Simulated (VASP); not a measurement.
# SnAs (Fm-3m) in VASP: further runs, part 2 of 2

VASP 6.6.1. The steps go on from the part before.

### Step 4. Single point, PBEsol

This run uses another cell than the first one, of 24.75 Å³/atom, 1.080 times its volume.

Input file INCAR:

```
ALGO = Normal
EDIFF = 1E-6
ENCUT = 520
GGA = PS
ISIF = 2
ISMEAR = -1
LASPH = T
LCHARG = F
LREAL = F
LWAVE = F
NBANDS = 16
NELM = 100
PREC = Accurate
SIGMA = 0.1
```

Input file KPOINTS:

```
k-points
0
Gamma
  9 9 9
```

Input file POSCAR:

```
SnAs
1.0
    0.0000000000      2.9143120059      2.9143120059
    2.9143120059      0.0000000000      2.9143120059
    2.9143120059      2.9143120059      0.0000000000
Sn As
1 1
Direct
    0.0000000000      0.0000000000      0.0000000000
    0.5000000000      0.5000000000      0.5000000000
```

Potentials or basis: VASP PAW PBE potentials, release 64 (Sn_d, As).

Launch:

```bash
cat potpaw_PBE.64/Sn_d/POTCAR potpaw_PBE.64/As/POTCAR > POTCAR
mpirun -np 1 vasp_std > vasp.out
```

OUTCAR:

```text
EDIFF = 1E-6
   ENCUT = 520
   GGA = PS
   ISIF = 2
   ISMEAR = -1
   LASPH = T
   LREAL = F
   NELM = 100
   PREC = Accurate

 ion  position               nearest neighbor table
   1  0.000  0.000  0.000-   2 2.91   2 2.91   2 2.91   2 2.91   2 2.91   2 2.91
   2  0.500  0.500  0.500-   1 2.91   1 2.91   1 2.91   1 2.91   1 2.91   1 2.91

  LATTYP: Found a face centered cubic cell.
 ALAT       =     5.8286240118

  Lattice vectors:

 A1 = (   0.0000000000,   2.9143120059,   2.9143120059)
 A2 = (   2.9143120059,   0.0000000000,   2.9143120059)
 A3 = (   2.9143120059,   2.9143120059,   0.0000000000)

Analysis of symmetry for initial positions (statically):
=====================================================================
 Subroutine PRICEL returns:
 Original cell was already a primitive cell.

 Routine SETGRP: Setting up the symmetry group for a
 face centered cubic supercell.

 Subroutine GETGRP returns: Found 48 space group operations
 (whereof 48 operations were pure point group operations)
 out of a pool of 48 trial point group operations.

The static configuration has the point symmetry O_h .

Analysis of symmetry for dynamics (positions and initial velocities):
=====================================================================
 Subroutine PRICEL returns:
 Original cell was already a primitive cell.

 Routine SETGRP: Setting up the symmetry group for a
 face centered cubic supercell.

 Subroutine GETGRP returns: Found 48 space group operations
 (whereof 48 operations were pure point group operations)
 out of a pool of 48 trial point group operations.

The dynamic configuration has the point symmetry O_h .

 Subroutine INISYM returns: Found 48 space group operations
 (whereof 48 operations are pure point group operations),
[... 104 lines left out ...]
   POTIM  = 0.5000    time-step for ionic-motion
   TEBEG  =    0.0;   TEEND  =   0.0 temperature during run
   PSTRESS=    0.0 pullay stress
   NELECT =      19.0000    total number of electrons
   NUPDOWN=      -1.0000    fix difference up-down
   EMIN   =  10.00;   EMAX   =-10.00  energy-range for DOS
   EFERMI =   0.00;   METHOD = LEGACY
   ISMEAR =    -1;   SIGMA  =   0.10  broadening in eV -4-tet -1-fermi 0-gaus
   EFERMI_NEDOS =   21; number of points for ismear=-14 and -15
   IALGO  =     38    algorithm
   IMIX   =      4    mixing-type and parameters
     AMIX     =   0.40;   BMIX     =  1.00
     AMIX_MAG =   1.60;   BMIX_MAG =  1.00
  volume/ion in A,a.u.               =      24.75       167.03
  Fermi-wavevector in a.u.,A,eV,Ry     =   1.189725  2.248255 19.258312  1.415446
  Thomas-Fermi vector in A             =   2.325826
   LORBIT       =      0    0 simple, 1 ext, 2 COOP (PROOUT), +10 PAW based schemes
   GGA     = PS    functional components
   LHFCALC =     F    Hartree Fock is set to
   AEXX    =    0.0000 exact exchange contribution
   IVDW    =     0    specifies the selected vdW correction
   LEPSILON=     F    determine dielectric tensor
   LRPA    =     F    only Hartree local field effects (RPA)
 non-spin polarized calculation
  energy-cutoff  :      520.00
  volume of cell :       49.50
 maximum number of plane-waves:      1363
   NGX = 15   NGY = 15   NGZ = 15

 number of electron      18.9999991 magnetization

 Free energy of the ion-electron system (eV)
  ---------------------------------------------------
  ext. energy  EPLUGINS =         0.00000000
  ---------------------------------------------------
  free energy    TOTEN  =        -9.50224651 eV

  energy without entropy =       -9.46989487  energy(sigma->0) =       -9.48607069

 E-fermi :   6.2795     XC(G=0): -10.2170

 val. band max:        6.2403853601   @ k =   0.4444   0.1111   0.0000
 cond. band min:       6.3247662474   @ k =   0.4444   0.2222   0.1111
 fundamental gap:      0.0843808873
 Fermi energy:         6.2795100945

 k-point     1 :       0.0000    0.0000    0.0000
  band No.  band energies     occupation
      1     -15.1447      2.00000
      2     -15.1447      2.00000
      3     -15.1366      2.00000
      4     -15.1366      2.00000
      5     -15.1366      2.00000
      6      -6.4944      2.00000
[... 433 lines left out ...]
      3     -15.1336      2.00000
      4     -15.1106      2.00000
      5     -15.1106      2.00000
      6      -4.2258      2.00000
[... 8 lines left out ...]
     15      17.4454      0.00000
     16      19.2555      0.00000

 [... further k-points ...]
[... 5 lines left out ...]
  --------------------------------------------------------------------------------------
  -------------------------------------------------------------------------------------
  Total       -1.1359156     -1.1359156     -1.1359156      0.0000000     -0.0000000     -0.0000000
  in kB      -36.7636397    -36.7636397    -36.7636397      0.0000000     -0.0000000     -0.0000000
  external PRESSURE =     -36.7636397 kB  Pullay stress =       0.0000000 kB

 VOLUME and BASIS-vectors are now :
 -----------------------------------------------------------------------------
  energy-cutoff  :      520.00
  volume of cell :       49.50
      direct lattice vectors                 reciprocal lattice vectors
     0.000000000  2.914312006  2.914312006    -0.171567080  0.171567080  0.171567080
     2.914312006  0.000000000  2.914312006     0.171567080 -0.171567080  0.171567080
     2.914312006  2.914312006  0.000000000     0.171567080  0.171567080 -0.171567080

 POSITION                                       TOTAL-FORCE (eV/Angst)
 -----------------------------------------------------------------------------------
      0.00000      0.00000      0.00000        -0.000000      0.000000     -0.000000
      2.91431      2.91431      2.91431         0.000000     -0.000000      0.000000
 -----------------------------------------------------------------------------------
    total drift:                                0.000000     -0.000000     -0.000000

  FREE ENERGIE OF THE ION-ELECTRON SYSTEM (eV)
  ---------------------------------------------------
  free  energy   TOTEN  =        -9.5022465073 eV

  energy  without entropy=       -9.4698948660  energy(sigma->0) =       -9.48607069
```

Wall time 16 s (1 thread of Intel Xeon Platinum 8375C at 2.90GHz (Ice Lake), shared host); peak memory 0.18 GiB.

Results:

```
Free energy            : -9.5022 eV
Pressure               : -3.7 GPa
Band gap on the k mesh : none (metal or under the smearing width)
```

Caveat: the PAW data sets were made with another functional, which shifts forces and pressure a little.

### Step 5. Summary

```tsv
cell	gap on the mesh (eV)	pressure (GPa)
Fm-3m, 22.92 Å³/atom	none	1.5
Fm-3m, 23.84 Å³/atom	none	-1.4
Fm-3m, 24.75 Å³/atom	none	-3.7
```

Alike in all rows: task single point; level PBEsol; potentials or basis VASP PAW PBE potentials, release 64 (Sn_d, As); no spin polarisation; k mesh 9 × 9 × 9; cutoff (eV) 520; smearing fermi-dirac 0.1 eV.

Every run on the cell as given and a fine mesh finds a metal.

Caveats: the PAW data sets were made with another functional, which shifts forces and pressure a little.

Total energies depend on the potentials used, so only differences within one code and one set of settings carry meaning.
